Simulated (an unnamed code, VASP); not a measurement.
**BAs in two plane-wave programs**

Aim: how closely do two programs agree when they are given the same cell, functional and k mesh? The cell is taken from a series of runs on this material, whose earlier steps may have relaxed, scaled, displaced or heated it; both programs get it as it stands.

Method: plane waves, with VASP 6.6.1 beside it; LDA, in the unnamed code.

### 1. Set-up

It takes space group P6_3mc (No. 186, hexagonal). Conventional cell: a = 3.329 Å, b = 3.329 Å, c = 5.514 Å, α = 90.00°, β = 90.00°, γ = 120.00°. Nearest to B lie 4 As at 2.04 to 2.06 Å. Nearest to As lie 4 B at 2.04 to 2.06 Å. Farther neighbours are not listed.

### 2. The unnamed code: relaxation of cell and atoms, LDA

The unnamed code runs on its default PAW (the set named soft_2) files.

The relaxed volume is the usual yardstick between codes: in a stiff, nearly cubic crystal its relative difference is about their pressure difference at one cell divided by the bulk modulus.

The input, input.yaml:

```yaml
crystal:
  lattice:
    - [3.3292185091, 0.0, 0.0]
    - [-1.6646092545, 2.8831878036, 0.0]
    - [0.0, 0.0, 5.514072399]
  atoms:
    - { symbol: B, position: [0.3333333333, 0.6666666667, 0.3745386439] }
    - { symbol: B, position: [0.6666666667, 0.3333333333, 0.8745386439] }
    - { symbol: As, position: [0.3333333333, 0.6666666667, 0.0004603561] }
    - { symbol: As, position: [0.6666666667, 0.3333333333, 0.5004603561] }
kpoints:
  mp_grid: { grid: [9, 9, 6] }
hamiltonian:
  xc: lda
scf:
  occupations: { method: fixed }
output:
  forces: true
  stress: true
  eigenvalues: true
relax:
  adjacent_minimum: "off"
  f_tol: 0.001
  max_steps: 60
  cell: { stress_tol: 0.01 }
```

Launch:

```console
$ dft run input.yaml --threads 2 --pin off --max-ram 5120MiB --backend cpu --events-out ev --progress --plain --runs-dir out
```

Numbers of over 12 decimals in the logs are rounded to 6 here.

Output:

```text
Engine: dft, x86_64-unknown-linux-gnu
Pseudopotentials: kind: paw
Pseudopotential: B, paw, valence charge 3, recommended cutoff 420 eV (normal), B.paw
Pseudopotential: As, paw, valence charge 15, recommended cutoff 420 eV (normal), As.paw
Functional definition: SPW92
  exchange = slater_x
  correlation = pw_c
Crystal: 4 atoms, lattice volume = 52.928 Å³
Basis set: ecut = 420 eV, 1051 PW (Γ)
Bands: 22, of which v1, the nominal top of the filled ones, is band 18 counted from 1 (17 counted from 0)
Symmetry: 12 space group operations
Space group: P63mc (ITA 186), of the structure as read, at distance tolerance 3.8e-5 Å
k-points: 48 of 486 (time reversal used)
Non-local potential: B, projectors of the file, l = 0: 2, l = 1: 2, l = 2: 1
Non-local potential: As, projectors of the file, l = 0: 2, l = 1: 2, l = 2: 3, l = 3: 1
PAW form: soft (Blöchl's): semilocal exchange-correlation on the pseudo side does not see the compensation charge
PAW frozen core: B, regenerated for the run's functional, and the local potential with it (the file was generated under x = pbe(κ = 0.804, μ = 0.219515), c = pbe(β = 0.066725))
PAW frozen core: As, regenerated for the run's functional, and the local potential with it (the file was generated under x = pbe(κ = 0.804, μ = 0.219515), c = pbe(β = 0.066725))
PAW one-centre angular grid: B, 110 points (default); XC on 64 Gauss nodes
PAW one-centre angular grid: As, 590 points (default); XC on 64 Gauss nodes
Initial density: superposition of atomic densities (neutral atoms: chi_scale 0, normalization atom), corrected by the library's trained network
Initial wavefunctions: pseudopotential atomic-orbital guess
Functional: x = slater, c = lda
SCF iter   1: F=—  HF=-9847.034392 eV  |F-HF|=—  |Δ(HF+E_count)|=         —  Δρ=6.61e-3  dr2=2.12e-2  ethr=1.77e-3  ⟨swp⟩=4.5  Hψ=4164  notcnv=0  defer=73
preconditioner: auto → Resta (q_TF=auto, 2.559 Å⁻¹)  ε∞=4.7  [insulator: Δε(μ)=1.087 eV  Ē_g=10.611 eV  n_scr=22 (ndim 8)  ℏωp=20.4 eV  f_vac=0.003  ε∞_Penn≈4.7]
SCF iter   2: F=—  HF=-9847.027716 eV  |F-HF|=—  |Δ(HF+E_count)|=   6.68e-3  Δρ=2.81e-3  dr2=3.04e-3  ethr=5.88e-5  ⟨swp⟩=2.0  Hψ=1541  notcnv=0  defer=91
SCF iter   3: F=—  HF=-9847.026689 eV  |F-HF|=—  |Δ(HF+E_count)|=   1.03e-3  Δρ=6.02e-4  dr2=1.44e-4  ethr=8.44e-6  ⟨swp⟩=3.0  Hψ=2025  notcnv=0  defer=91
SCF iter   4: F=—  HF=-9847.026648 eV  |F-HF|=—  |Δ(HF+E_count)|=   4.11e-5  Δρ=1.41e-4  dr2=7.39e-6  ethr=3.99e-7  ⟨swp⟩=2.0  Hψ=2021  notcnv=0  defer=91
SCF iter   5: F=—  HF=-9847.026637 eV  |F-HF|=—  |Δ(HF+E_count)|=   1.11e-5  Δρ=4.44e-5  dr2=7.72e-7  ethr=2.05e-8  ⟨swp⟩=2.0  Hψ=1920  notcnv=0
SCF iter   6: F=-9847.026637 eV  HF=-9847.026637 eV  |F-HF|=5.09e-8  |Δ(HF+E_count)|=   1.13e-8  Δρ=8.58e-6  dr2=5.26e-8  ethr=2.78e-10  ⟨swp⟩=6.6  Hψ=4999  notcnv=0
SCF 1 converged in 6 iterations: F = -9847.026637 eV  dr2 = 5.26e-8
  greatest PAW one-centre occupation: 0.999 electrons in one spin orbital (limit 2), on the As atom at site 3 (counted from 0), in its partial waves of l = 2
relax step   1: F+E_penalty+E_count = -9847.02663719 eV  Δ(F+E_penalty+E_count) = +0.000e0 eV  max|allowed force component| = 1.228e-4 eV/Å  Δτ_max = 0.0000 Å  P = -0.035 GPa  Ω = 52.928 Å³  (6 SCF iters, dr2 threshold 1.00e-7 eV, accepted)
[...]
relax step   2: F+E_penalty+E_count = -9847.02664518 eV  Δ(F+E_penalty+E_count) = -7.985e-6 eV  max|allowed force component| = 4.268e-4 eV/Å  Δτ_max = 0.0000 Å  P = -0.010 GPa  Ω = 52.919 Å³  energy of the carried Pulay correction = +6.668e-6 eV  (3 SCF iters, dr2 threshold 4.27e-9 eV, accepted)
[...]
relax step   3: F+E_penalty+E_count = -9847.02664874 eV  Δ(F+E_penalty+E_count) = -3.559e-6 eV  max|allowed force component| = 2.211e-4 eV/Å  Δτ_max = 0.0000 Å  P = +0.002 GPa  Ω = 52.915 Å³  energy of the carried Pulay correction = +1.012e-5 eV  (5 SCF iters, dr2 threshold 3.65e-10 eV, accepted)
[...]
relax step   4: F+E_penalty+E_count = -9847.02664332 eV  Δ(F+E_penalty+E_count) = +5.418e-6 eV  max|allowed force component| = 2.188e-4 eV/Å  Δτ_max = 0.0000 Å  P = +0.002 GPa  Ω = 52.915 Å³  stress off target by 5.11e-3 GPa  SCF on the basis re-selected at this cell (its energy is not comparable with the rows above)  (6 SCF iters)
basis re-selected at this cell: Δ(F+E_penalty+E_count) = +5.418e-6 eV, ΔP = -0.000 GPa vs the last step (what re-selecting the basis moved, of the pressure what is left beyond the Pulay correction that the steps carried, after the strain that the cell walked since its last selection, with what the two solves' SCF thresholds leave and, on support functions, any second-order correction that the steps lacked; it is no m [...]
SCF converged after 6 iterations
Free energy (F): -9847.026643 eV
Harris-Foulkes:  -9847.026643 eV  (|F-HF|=0.00e0)
Internal energy: -9847.026643 eV  (E = F + TS)
E sigma→0 (E₀):  -9847.026643 eV
Fermi energy:    11.559187 eV
--- Per-component energies (eV) ---
  E_band       = -418.272557
  E_kinetic    = 307.889280
  E_local      = -3357.913953  (includes V_loc(G=0)·N_el)
  E_nonlocal   = -1303.851436
  E_hartree    = 1865.175903
  E_xc         = -223.117384
  E_vxc        = -237.071303  (∫ρ·V_xc dr)
  E_paw        = -3655.753493  (= ΣΔE_a)
  E_vpaw       = 442.323048  (= ΣTr[D̂ρ^β])
  E_aug_tail   = 0.000012  (compensation charges beyond the density's cutoff)
  E_ewald      = -3483.697700
  E_core_change = 4.242129  (= ΣΔE_core)
  E_smearing   = -0.000000  (= −TS)
  E_closure    = 0.000000  (closes the sum)
  Σ components = -9847.026643   (vs F -9847.026643, Δ=0.00e0)
--- Forces (eV/Å), atoms counted from 1 ---
  atom   1  B      0.00000000     0.00000000     0.00021884
  atom   2  B     -0.00000000     0.00000000     0.00021884
  atom   3  As     0.00000000    -0.00000000    -0.00021868
  atom   4  As     0.00000000     0.00000000    -0.00021868
  max |Σ_I F_I| component: 3.17e-7 eV/Å
--- Stress (GPa, compression-positive) ---
        0.005106      -0.000000      -0.000000
       -0.000000       0.005106       0.000000
        0.000000       0.000000      -0.003776
  P = ⅓ Tr σ = 0.0021 GPa (0.021 kbar)
--- Band table (eV; the first three rows and the last of 48) ---
  k-point 0: bands = [... 14 lower, 9.4193, 11.1616, 11.5592, 11.5592, 13.8710, 14.2878, 14.2878, 14.6586]
  k-point 1: bands = [... 14 lower, 9.5181, 10.1336, 11.3225, 11.3225, 13.9494, 14.5215, 14.5215, 14.9959]
  k-point 2: bands = [... 14 lower, 9.8064, 9.8064, 10.8044, 10.8044, 14.1787, 14.9143, 15.0677, 15.0677]
  k-point 47: bands = [... 14 lower, 5.2333, 5.2333, 8.6544, 8.6544, 14.3411, 14.3411, 16.3711, 16.3711]
--- Relaxed structure (3 steps of the walk, 3 accepted, 1 SCFs on fresh bases) ---
  F+E_penalty+E_count = -9847.02664332 eV   max|allowed force component| = 2.188e-4 eV/Å   (the final SCF, on the basis selected at the relaxed cell)
  cell:  # Å, volume = 52.9147 Å³
    - [3.328931, -2.88651205661217e-11, 0]
    - [-1.664465, 2.882939, 0]
    - [0, 0, 5.513613]
  atoms:
    - { symbol: B, position: [0.333333, 0.666667, 0.374536] }
    - { symbol: B, position: [0.666667, 0.333333, 0.874536] }
    - { symbol: As, position: [0.333333, 0.666667, 0.000463125] }
    - { symbol: As, position: [0.666667, 0.333333, 0.500463] }
```

Wall time 7.8 s (2 threads of Intel Xeon 6975P-C (Granite Rapids), shared host).

### 3. VASP: relaxation of cell and atoms, LDA

The same cell, functional (in two slightly different forms) and mesh now go to VASP, with its own data sets.

Lines of VASP's logs that name or quote its potential files are left out.

The input, INCAR:

```
SYSTEM = BAs
PREC = Accurate
ENCUT = 500
EDIFF = 1E-07
NELM = 120
ISMEAR = 0
SIGMA = 0.01
LREAL = .FALSE.
ALGO = Normal
GGA = CA
NBANDS = 14
LORBIT = 11
LWAVE = .FALSE.
LCHARG = .FALSE.
ISIF = 3
IBRION = 2
NSW = 80
EDIFFG = -0.005
LASPH = .TRUE.
GGA_COMPAT = .FALSE.
NELMIN = 4
EFERMI = MIDGAP
KPAR = 2
```

The input, POSCAR:

```
BAs
1.0
    3.3292190000      0.0000000000      0.0000000000
   -1.6646090000      2.8831880000      0.0000000000
    0.0000000000      0.0000000000      5.5140720000
B As
2 2
Direct
    0.3333331754      0.6666665511      0.3745386350
    0.6666665242      0.3333334489      0.8745386350
    0.3333331754      0.6666665511      0.0004602769
    0.6666665242      0.3333334489      0.5004604583
```

The input, KPOINTS:

```
Automatic mesh
0
Gamma
9 9 6
0 0 0
```

The projector-augmented-wave data sets are B and As (LDA family, release 64).

Launch:

```console
$ mpirun -np 2 vasp_std
```

Output:

```text
[banner, memory and clock lines left out]
running    2 mpi-ranks, on    1 nodes
 distrk:  each k-point on    1 cores,    2 groups
 distr:  one band on    1 cores,    1 groups

 POSCAR found type information on POSCAR B As
 POSCAR found :  2 types and       4 ions
 LDA part: xc-table for (Slater(with rela. corr.)+CA(PZ))
 , standard interpolation
 POSCAR, INCAR and KPOINTS ok, starting setup
 FFT: planning ... GRIDC
 FFT: planning ... GRID_SOFT
 FFT: planning ... GRID
 WAVECAR not read
 entering main loop
       N       E                     dE             d eps       ncg     rms          rms(c)
DAV:   1     0.403057225188E+02    0.40306E+02   -0.66534E+03  1344   0.963E+02
DAV:   2    -0.244336174069E+02   -0.64739E+02   -0.59823E+02  1920   0.164E+02
DAV:   3    -0.273713299508E+02   -0.29377E+01   -0.29173E+01  1806   0.348E+01
DAV:   4    -0.273906716594E+02   -0.19342E-01   -0.19336E-01  1526   0.317E+00
DAV:   5    -0.273908693459E+02   -0.19769E-03   -0.19765E-03  1828   0.286E-01    0.739E+00
DAV:   6    -0.260205179879E+02    0.13704E+01   -0.19690E+00  1590   0.851E+00    0.354E+00
DAV:   7    -0.258479674934E+02    0.17255E+00   -0.39270E-01  1788   0.370E+00    0.120E+00
DAV:   8    -0.258212383244E+02    0.26729E-01   -0.32434E-02  1564   0.119E+00    0.201E-01
DAV:   9    -0.258209146072E+02    0.32372E-03   -0.20652E-03  1752   0.312E-01    0.635E-02
DAV:  10    -0.258209307155E+02   -0.16108E-04   -0.29615E-04  1560   0.923E-02    0.281E-02
DAV:  11    -0.258209260404E+02    0.46751E-05   -0.20498E-05  1692   0.333E-02    0.153E-02
DAV:  12    -0.258209259717E+02    0.68657E-07   -0.22636E-06  1660   0.887E-03    0.932E-04
DAV:  13    -0.258209259689E+02    0.28214E-08   -0.83891E-08  1062   0.181E-03
   1 F= -.25820926E+02 E0= -.25820926E+02  d E =-.258209E+02
 curvature:   0.00 expect dE= 0.000E+00 dE for cont linesearch  0.000E+00
 trial: gam= 0.00000 g(F)=  0.399E-05 g(S)=  0.337E-02 ort = 0.000E+00 (trialstep = 0.100E+01)
 search vector abs. value=  0.337E-02
 bond charge predicted
       N       E                     dE             d eps       ncg     rms          rms(c)
DAV:   1    -0.258236074889E+02   -0.26815E-02   -0.53611E-02  1608   0.167E+00    0.240E-01
DAV:   2    -0.258219266885E+02    0.16808E-02   -0.21195E-03  1566   0.311E-01    0.138E-01
DAV:   3    -0.258213202575E+02    0.60643E-03   -0.13848E-03  1542   0.193E-01    0.470E-02
DAV:   4    -0.258213032655E+02    0.16992E-04   -0.44582E-05  1656   0.495E-02    0.327E-02
DAV:   5    -0.258212928894E+02    0.10376E-04   -0.17145E-05  1590   0.255E-02    0.132E-02
DAV:   6    -0.258212926888E+02    0.20061E-06   -0.10702E-06  1590   0.619E-03    0.550E-03
DAV:   7    -0.258212926084E+02    0.80355E-07   -0.18164E-07  1302   0.264E-03
   2 F= -.25821293E+02 E0= -.25821293E+02  d E =-.366639E-03
 trial-energy change:   -0.000367  1 .order   -0.000369   -0.003371    0.002633
 step:   0.5615(harm=  0.5615)  dis= 0.00012  next Energy=   -25.821872 (dE=-0.946E-03)
 bond charge predicted
       N       E                     dE             d eps       ncg     rms          rms(c)
DAV:   1    -0.258223136874E+02   -0.10210E-02   -0.10334E-02  1614   0.734E-01    0.105E-01
DAV:   2    -0.258219919058E+02    0.32178E-03   -0.41399E-04  1554   0.137E-01    0.607E-02
DAV:   3    -0.258218749660E+02    0.11694E-03   -0.26856E-04  1556   0.852E-02    0.214E-02
DAV:   4    -0.258218717856E+02    0.31804E-05   -0.85220E-06  1644   0.217E-02    0.151E-02
DAV:   5    -0.258218697543E+02    0.20313E-05   -0.34076E-06  1620   0.114E-02    0.587E-03
DAV:   6    -0.258218697162E+02    0.38045E-07   -0.20177E-07  1196   0.276E-03
   3 F= -.25821870E+02 E0= -.25821870E+02  d E =-.943747E-03
 curvature:  -0.28 expect dE=-0.681E-06 dE for cont linesearch -0.573E-08
 trial: gam= 0.00318 g(F)=  0.240E-05 g(S)=  0.231E-07 ort =-0.830E-05 (trialstep = 0.912E+00)
 search vector abs. value=  0.241E-05
 reached required accuracy - stopping structural energy minimisation
```

Parts of OUTCAR (step 3):

```text
ion  position               nearest neighbor table
   1  0.333  0.667  0.375-   4 2.04   4 2.04   4 2.04   3 2.06
   2  0.667  0.333  0.875-   3 2.04   3 2.04   3 2.04   4 2.06
   3  0.333  0.667  0.000-   2 2.04   2 2.04   2 2.04   1 2.06
   4  0.667  0.333  0.500-   1 2.04   1 2.04   1 2.04   2 2.06

  LATTYP: Found a hexagonal cell.
 ALAT       =     3.3292190000
 C/A-ratio  =     1.6562659290

 Subroutine GETGRP returns: Found 12 space group operations
 (whereof  6 operations were pure point group operations)

The static configuration has the point symmetry C_3v.
 The point group associated with its full space group is C_6v.

 Found     48 irreducible k-points:

   k-points           NKPTS =     48   k-points in BZ     NKDIM =     48   number of bands    NBANDS=     14

   dimension x,y,z NGX =    24 NGY =   24 NGZ =   40
   dimension x,y,z NGXF=    48 NGYF=   48 NGZF=   80

   ENCUT  =  500.0 eV  36.75 Ry    6.06 a.u.   6.07  6.07 10.05*2*pi/ulx,y,z

   NELECT =      16.0000    total number of electrons

 k-points in reciprocal lattice and weights: Automatic mesh
   0.00000000  0.00000000  0.00000000       0.002
   0.11111111  0.00000000  0.00000000       0.012
   0.22222222  0.00000000  0.00000000       0.012
   0.33333333  0.00000000  0.00000000       0.012
   0.44444444  0.00000000  0.00000000       0.012
   0.11111111  0.11111111  0.00000000       0.012
   0.22222222  0.11111111  0.00000000       0.025
   0.33333333  0.11111111  0.00000000       0.025
   0.44444444  0.11111111  0.00000000       0.012
[...]
0.33333333  0.22222222  0.50000000       0.025
   0.33333333  0.33333333  0.50000000       0.004

 average (electrostatic) potential at core
       1 -31.6600       2 -31.6600       3 -51.7622       4 -51.7622

 E-fermi :   7.2054

 k-point     1 :       0.0000    0.0000    0.0000
  band No.  band energies     occupation
    ...
      4       4.5311      2.00000
      5       4.5311      2.00000
      6       6.2639      2.00000
      7       6.6620      2.00000
      8       6.6621      2.00000
      9       8.9557      0.00000
     10       9.3801      0.00000
     11       9.3801      0.00000
     12       9.7505      0.00000
     13      12.0131      0.00000
    ...

 k-point     2 :       0.1111    0.0000    0.0000
  band No.  band energies     occupation
    ...
      4       3.2865      2.00000
      5       4.1275      2.00000
      6       5.5417      2.00000
      7       5.9472      2.00000
      8       6.2950      2.00000
      9       8.9349      0.00000
     10       9.9138      0.00000
     11       9.9603      0.00000
     12      10.2042      0.00000
     13      12.0349      0.00000
    ...

 k-point     3 :       0.2222    0.0000    0.0000
  band No.  band energies     occupation
    ...
      4       1.1964      2.00000
      5       3.3607      2.00000
      6       3.4249      2.00000
      7       5.0665      2.00000
      8       5.5723      2.00000
      9       8.4528      0.00000
     10      10.4435      0.00000
     11      10.8188      0.00000
     12      11.1833      0.00000
     13      11.8712      0.00000
    ...

  Total       -0.0009231     -0.0009231      0.0004558     -0.0000000      0.0000000      0.0000000
  in kB       -0.0277705     -0.0277705      0.0137132     -0.0000000      0.0000000      0.0000000
  external PRESSURE =      -0.0139426 kB  Pullay stress =       0.0000000 kB

  energy-cutoff  :      500.00
  volume of cell :       53.26
      direct lattice vectors                 reciprocal lattice vectors
     3.336152887  0.000000001  0.000000000     0.299746455  0.173058658  0.000000000
    -1.668075941  2.889192920  0.000000000    -0.000000000  0.346117420  0.000000000
     0.000000000  0.000000000  5.525274317     0.000000000  0.000000000  0.180986489

 POSITION                                       TOTAL-FORCE (eV/Angst)
 -----------------------------------------------------------------------------------
      0.00000      1.92613      2.06930         0.000000     -0.000000      0.003529
      1.66808      0.96306      4.83194        -0.000000      0.000000      0.003529
      0.00000      1.92613      0.00267        -0.000000     -0.000000     -0.003529
      1.66808      0.96306      2.76531         0.000000      0.000000     -0.003529
 -----------------------------------------------------------------------------------
    total drift:                                0.000228      0.000023      0.000201

  FREE ENERGIE OF THE ION-ELECTRON SYSTEM (eV)
  ---------------------------------------------------
  free  energy   TOTEN  =       -25.8218697162 eV

  energy  without entropy=      -25.8218697162  energy(sigma->0) =      -25.82186972

 reached required accuracy - stopping structural energy minimisation

 total charge
# of ion       s       p       d       tot
------------------------------------------
    1        0.653   1.208   0.000   1.860
    2        0.653   1.208   0.000   1.860
    3        1.178   1.691   0.091   2.960
    4        1.178   1.691   0.091   2.960
--------------------------------------------------
tot          3.661   5.798   0.182   9.641

[... 3 further parts left out ...]
```

CONTCAR:

```
BAs
   1.00000000000000
     3.3361528867520489    0.0000000012024685    0.0000000000000000
    -1.6680759412932880    2.8891929200436524    0.0000000000000000
     0.0000000000000000    0.0000000000000000    5.5252743170561205
  B               As
     2     2
Direct
     0.3333331754000000    0.6666665511000005    0.3745162317691723
     0.6666665241999965    0.3333334488999995    0.8745162317691723
     0.3333331754000000    0.6666665511000005    0.0004826801308283
     0.6666665241999965    0.3333334488999995    0.5004828615308256
```

The run keeps the 12 symmetry operations of its start, so it cannot find a distortion of lower symmetry.

### 4. Differences

Known differences besides the potentials themselves: the two LDA forms differ slightly; fixed occupations in the unnamed code, narrow Gaussian smearing in VASP; the data sets hold 36 valence electrons in the unnamed code (on its default PAW (the set named soft_2) files) and 16 in VASP; the cutoff is 420 eV in the unnamed code and 500 eV in VASP; VASP's log shows a relativistic correction to its local exchange, the unnamed code's none; the unnamed code adds a Pulay correction to the stress that steers its cell, VASP none. Total energies have different zeros and are not compared.

The two programs side by side:

| quantity | unnamed code | VASP | difference |
| --- | --- | --- | --- |
| volume (Å³) | 52.91 | 53.26 | -0.64 % |
| edge a after relaxation, in the typed setting (Å) | 3.329 | 3.336 | -0.22 % |
| edge c after relaxation, in the typed setting (Å) | 5.514 | 5.525 | -0.21 % |

[end of part 1 of 2]

[Lines on the potential files, build, host, timing and source positions are cut from VASP's logs without a mark.]

[Logs are printed without paths, hosts, clocks, repeated set-up lines and the standing remarks that a program may print on its own settings, such as how far it seeks lower states.]

[Hosts, paths, dates, database ids (printed as entryN), source tags and the programs' standing remarks are cut or masked in the printed files.]

[VASP runs that did not converge can be left out without a line of their own.]
